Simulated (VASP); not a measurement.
# MoPt3 (Pm-3m) in VASP: single point with PBEsol

Aim: the single point of MoPt3 with PBEsol.

All numbers are computed with VASP 6.6.1; they aren't measurements. Logs are shortened: lines on timing, memory, paths and dates and some standing lists are left out, and cuts for length are marked.

**1. The cell of the first run**

Symmetry: Pm-3m, No. 221, cubic system. The conventional cell has a = 3.980 Å, b = 3.980 Å, c = 3.980 Å, α = 90.00°, β = 90.00°, γ = 90.00°. Within 3.7 Å of Mo (site symmetry m-3m) lie 12 Pt at 2.81 Å. Within 3.7 Å of Pt (site symmetry 4/mmm) lie 4 Mo at 2.81 Å and 8 Pt at 2.81 Å.

**2. Single point, PBEsol**

Input file INCAR:

```
PREC = Accurate
ENCUT = 520
EDIFF = 1E-6
ISMEAR = 1
SIGMA = 0.1
LREAL = F
LASPH = T
NELM = 60
ALGO = Normal
ISIF = 2
LWAVE = F
LCHARG = F
GGA = PS
NBANDS = 30
```

Input file KPOINTS:

```
Automatic mesh
0
Gamma
  7 7 7
```

Input file POSCAR:

```
MoPt3
1.0
    3.9795210000      0.0000000000      0.0000000000
    0.0000000000      3.9795210000      0.0000000000
    0.0000000000      0.0000000000      3.9795210000
Mo Pt
1 3
Direct
    0.0000000000      0.0000000000      0.0000000000
    0.5000000000      0.5000000000      0.0000000000
    0.5000000000      0.0000000000      0.5000000000
    0.0000000000      0.5000000000      0.5000000000
```

Potentials or basis: VASP PAW PBE potentials, release 64 (Mo_sv, Pt).

Started as:

```bash
> cat potpaw_PBE.64/Mo_sv/POTCAR potpaw_PBE.64/Pt/POTCAR > POTCAR
> mpirun -np 1 vasp_std > vasp.out
```

OUTCAR:

```text
PREC = Accurate
   ENCUT = 520
   EDIFF = 1E-6
   ISMEAR = 1
   LREAL = F
   LASPH = T
   NELM = 60
   ISIF = 2
   GGA = PS

 ion  position               nearest neighbor table
   1  0.000  0.000  0.000-   2 2.81   3 2.81   4 2.81   3 2.81   4 2.81   2 2.81   4 2.81   4 2.81
                             2 2.81   3 2.81   3 2.81   2 2.81
   2  0.500  0.500  0.000-   1 2.81   3 2.81   4 2.81   3 2.81   4 2.81   1 2.81   3 2.81   3 2.81
                             1 2.81   4 2.81   4 2.81   1 2.81
   3  0.500  0.000  0.500-   1 2.81   2 2.81   4 2.81   1 2.81   2 2.81   2 2.81   4 2.81   2 2.81
                             1 2.81   4 2.81   1 2.81   4 2.81
   4  0.000  0.500  0.500-   1 2.81   2 2.81   3 2.81   1 2.81   2 2.81   1 2.81   3 2.81   1 2.81
                             2 2.81   3 2.81   2 2.81   3 2.81

  LATTYP: Found a simple cubic cell.
 ALAT       =     3.9795210000

  Lattice vectors:

 A1 = (   3.9795210000,   0.0000000000,   0.0000000000)
 A2 = (   0.0000000000,   3.9795210000,   0.0000000000)
 A3 = (   0.0000000000,   0.0000000000,   3.9795210000)

Analysis of symmetry for initial positions (statically):
=====================================================================
 Subroutine PRICEL returns:
 Original cell was already a primitive cell.

 Routine SETGRP: Setting up the symmetry group for a
 simple cubic supercell.

 Subroutine GETGRP returns: Found 48 space group operations
 (whereof 48 operations were pure point group operations)
 out of a pool of 48 trial point group operations.

The static configuration has the point symmetry O_h .

Analysis of symmetry for dynamics (positions and initial velocities):
=====================================================================
 Subroutine PRICEL returns:
 Original cell was already a primitive cell.

 Routine SETGRP: Setting up the symmetry group for a
 simple cubic supercell.

 Subroutine GETGRP returns: Found 48 space group operations
 (whereof 48 operations were pure point group operations)
 out of a pool of 48 trial point group operations.

The dynamic configuration has the point symmetry O_h .

 Subroutine INISYM returns: Found 48 space group operations
 (whereof 48 operations are pure point group operations),
 and found     1 'primitive' translations

----------------------------------------------------------------------------------------

                                     Primitive cell

  volume of cell :      63.0220

  direct lattice vectors                    reciprocal lattice vectors
     3.979521000  0.000000000  0.000000000     0.251286524  0.000000000  0.000000000
     0.000000000  3.979521000  0.000000000     0.000000000  0.251286524  0.000000000
     0.000000000  0.000000000  3.979521000     0.000000000  0.000000000  0.251286524

  length of vectors
     3.979521000  3.979521000  3.979521000     0.251286524  0.251286524  0.251286524

  position of ions in fractional coordinates (direct lattice)
     0.000000000  0.000000000  0.000000000
     0.500000000  0.500000000  0.000000000
     0.500000000  0.000000000  0.500000000
     0.000000000  0.500000000  0.500000000

  ion indices of the primitive-cell ions
   primitive index   ion index
                 1           1
                 2           2
                 3           3
                 4           4

----------------------------------------------------------------------------------------

 KPOINTS: Automatic mesh

Automatic generation of k-mesh.
 Grid dimensions read from file:
 generate k-points for:    7    7    7

 Generating k-lattice:

  Cartesian coordinates                     Fractional coordinates (reciprocal lattice)
     0.035898075  0.000000000  0.000000000     0.142857143  0.000000000  0.000000000
     0.000000000  0.035898075  0.000000000     0.000000000  0.142857143  0.000000000
     0.000000000  0.000000000  0.035898075     0.000000000  0.000000000  0.142857143

  Length of vectors
     0.035898075  0.035898075  0.035898075

  Shift w.r.t. Gamma in fractional coordinates (k-lattice)
     0.000000000  0.000000000  0.000000000

 Subroutine IBZKPT returns following result:
 ===========================================

 Found     20 irreducible k-points:

 Following reciprocal coordinates:
            Coordinates               Weight
  0.000000  0.000000  0.000000      1.000000
  0.142857  0.000000  0.000000      6.000000
  0.285714  0.000000  0.000000      6.000000
  0.428571  0.000000  0.000000      6.000000
  0.142857  0.142857  0.000000     12.000000
  0.285714  0.142857  0.000000     24.000000
[... 12 lines left out ...]
  0.428571  0.428571  0.285714     24.000000
  0.428571  0.428571  0.428571      8.000000
   k-points           NKPTS =     20   k-points in BZ     NKDIM =     20   number of bands    NBANDS=     30
   number of dos      NEDOS =    301   number of ions     NIONS =      4
   total plane-waves  NPLWV =  27000
   dimension x,y,z NGX =    30 NGY =   30 NGZ =   30
   dimension x,y,z NGXF=    60 NGYF=   60 NGZF=   60
   ions per type =               1   3
   NGX,Y,Z   is equivalent  to a cutoff of  12.53, 12.53, 12.53 a.u.
   NGXF,Y,Z  is equivalent  to a cutoff of  25.07, 25.07, 25.07 a.u.
 SYSTEM =  unknown system
   PREC   = accura    normal or accurate (medium, high low for compatibility)
   ISTART =      0    job   : 0-new  1-cont  2-samecut
   ICHARG =      2    charge: 1-file 2-atom 10-const
   ISPIN  =      1    spin polarized calculation?
   LNONCOLLINEAR =      F non collinear calculations
   LSORBIT =      F    spin-orbit coupling
   LASPH  =      T    aspherical Exc in radial PAW
   ENCUT  =  520.0 eV  38.22 Ry    6.18 a.u.   7.40  7.40  7.40*2*pi/ulx,y,z
   NELM   =     60;   NELMIN=  2; NELMDL= -5     # of ELM steps
   EDIFF  = 0.1E-05   stopping-criterion for ELM
   LREAL  =      F    real-space projection
   EDIFFG = 0.1E-04   stopping-criterion for IOM
   NSW    =      0    number of steps for IOM
   IBRION =     -1    ionic relax: 0-MD 1-quasi-New 2-CG
   NFREE  =      0    steps in history (QN), initial steepest desc. (CG)
   ISIF   =      2    stress and relaxation
   ISYM   =      2    0-nonsym 1-usesym 2-fastsym
   POTIM  = 0.5000    time-step for ionic-motion
   TEBEG  =    0.0;   TEEND  =   0.0 temperature during run
   PSTRESS=    0.0 pullay stress
   NELECT =      44.0000    total number of electrons
   NUPDOWN=      -1.0000    fix difference up-down
   EMIN   =  10.00;   EMAX   =-10.00  energy-range for DOS
   EFERMI =   0.00;   METHOD = LEGACY
   ISMEAR =     1;   SIGMA  =   0.10  broadening in eV -4-tet -1-fermi 0-gaus
   EFERMI_NEDOS =   21; number of points for ismear=-14 and -15
   IALGO  =     38    algorithm
   IMIX   =      4    mixing-type and parameters
     AMIX     =   0.40;   BMIX     =  1.00
     AMIX_MAG =   1.60;   BMIX_MAG =  1.00
  volume/ion in A,a.u.               =      15.76       106.32
  Fermi-wavevector in a.u.,A,eV,Ry     =   1.452318  2.744482 28.697766  2.109226
  Thomas-Fermi vector in A             =   2.569713
   LORBIT       =      0    0 simple, 1 ext, 2 COOP (PROOUT), +10 PAW based schemes
   GGA     = PS    functional components
   LHFCALC =     F    Hartree Fock is set to
   AEXX    =    0.0000 exact exchange contribution
   IVDW    =     0    specifies the selected vdW correction
   LEPSILON=     F    determine dielectric tensor
   LRPA    =     F    only Hartree local field effects (RPA)
 non-spin polarized calculation
 Methfessel and Paxton  Order N= 1 SIGMA  =   0.10
  energy-cutoff  :      520.00
  volume of cell :       63.02
 maximum number of plane-waves:      1743
 NGX is ok and might be reduce to    30
   NGX = 15   NGY = 15   NGZ = 15

 number of electron      44.0000013 magnetization

 Free energy of the ion-electron system (eV)
  ---------------------------------------------------
  ext. energy  EPLUGINS =         0.00000000
  ---------------------------------------------------
  free energy    TOTEN  =       -33.06239928 eV

  energy without entropy =      -33.06018155  energy(sigma->0) =      -33.06166003

 E-fermi :  11.3195     XC(G=0): -13.4011

 val. band max:       11.3170062030   @ k =   0.2857   0.1429   0.1429
 cond. band min:      11.3437302618   @ k =   0.2857   0.1429   0.0000
 fundamental gap:      0.0267240588
 Fermi energy:        11.3194649281

 k-point     1 :       0.0000    0.0000    0.0000
  band No.  band energies     occupation
      1     -50.2236      2.00000
      2     -24.3021      2.00000
      3     -24.3021      2.00000
      4     -24.3021      2.00000
      5       1.4698      2.00000
      6       4.3228      2.00000
[... 22 lines left out ...]
     29      19.6430      0.00000
     30      19.6430      0.00000

 k-point     2 :       0.1429    0.0000    0.0000
  band No.  band energies     occupation
      1     -50.2233      2.00000
      2     -24.3078      2.00000
      3     -24.3029      2.00000
      4     -24.3029      2.00000
      5       1.7339      2.00000
      6       4.4413      2.00000
[... 22 lines left out ...]
     29      18.7982      0.00000
     30      20.4060      0.00000

 k-point     3 :       0.2857    0.0000    0.0000
  band No.  band energies     occupation
      1     -50.2226      2.00000
      2     -24.3207      2.00000
      3     -24.3047      2.00000
      4     -24.3047      2.00000
      5       2.4811      2.00000
      6       4.6707      2.00000
[... 22 lines left out ...]
     29      17.8439      0.00000
     30      20.4536      0.00000

 k-point     4 :       0.4286    0.0000    0.0000
  band No.  band energies     occupation
      1     -50.2222      2.00000
      2     -24.3309      2.00000
      3     -24.3062      2.00000
      4     -24.3062      2.00000
      5       3.4902      2.00000
      6       4.6293      2.00000
[... 484 lines left out ...]
     29      16.8464      0.00000
     30      17.8786      0.00000

 k-point    19 :       0.4286    0.4286    0.2857
  band No.  band energies     occupation
      1     -50.2216      2.00000
      2     -24.3207      2.00000
      3     -24.3192      2.00000
      4     -24.3141      2.00000
      5       4.2144      2.00000
      6       4.5037      2.00000
[... 22 lines left out ...]
     29      17.2800      0.00000
     30      18.1809      0.00000

 k-point    20 :       0.4286    0.4286    0.4286
  band No.  band energies     occupation
      1     -50.2216      2.00000
      2     -24.3183      2.00000
      3     -24.3167      2.00000
      4     -24.3167      2.00000
      5       4.0544      2.00000
      6       4.1990      2.00000
[... 22 lines left out ...]
     29      17.2164      0.00000
     30      17.2164      0.00000

------------------------ aborting loop because EDIFF is reached ----------------------------------------

  FORCE on cell =-STRESS in cart. coord.  units (eV):
  Direction    XX          YY          ZZ          XY          YZ          ZX
  --------------------------------------------------------------------------------------
  -------------------------------------------------------------------------------------
  Total       -5.0582818     -5.0582818     -5.0582818     -0.0000000     -0.0000000     -0.0000000
  in kB     -128.5941458   -128.5941458   -128.5941458     -0.0000000     -0.0000000     -0.0000000
  external PRESSURE =    -128.5941458 kB  Pullay stress =       0.0000000 kB

 VOLUME and BASIS-vectors are now :
 -----------------------------------------------------------------------------
  energy-cutoff  :      520.00
  volume of cell :       63.02
      direct lattice vectors                 reciprocal lattice vectors
     3.979521000  0.000000000  0.000000000     0.251286524  0.000000000  0.000000000
     0.000000000  3.979521000  0.000000000     0.000000000  0.251286524  0.000000000
     0.000000000  0.000000000  3.979521000     0.000000000  0.000000000  0.251286524

 POSITION                                       TOTAL-FORCE (eV/Angst)
 -----------------------------------------------------------------------------------
      0.00000      0.00000      0.00000         0.000000      0.000000      0.000000
      1.98976      1.98976      0.00000         0.000000      0.000000      0.000000
      1.98976      0.00000      1.98976         0.000000      0.000000      0.000000
      0.00000      1.98976      1.98976         0.000000      0.000000      0.000000
 -----------------------------------------------------------------------------------
    total drift:                                0.000000      0.000000     -0.000000

  FREE ENERGIE OF THE ION-ELECTRON SYSTEM (eV)
  ---------------------------------------------------
  free  energy   TOTEN  =       -33.0623992760 eV

  energy  without entropy=      -33.0601815458  energy(sigma->0) =      -33.06166003
```

Run time: 57 s. Hardware: 1 thread of Intel Xeon 8259CL, shared host; peak memory 0.19 GiB.

Results:

```
Free energy            : -33.0624 eV
Pressure               : -12.9 GPa
Band gap on the k mesh : zero (bands 22 and 23 overlap by 1.44 eV)
```

Caveat: the cell stands under tension; the PAW data sets were made with another functional, which shifts forces and pressure a little; spin-orbit coupling is left out, which moves the levels of the heavy elements.

The gap in the log of VASP goes by the Fermi energy; the results here count the filled bands.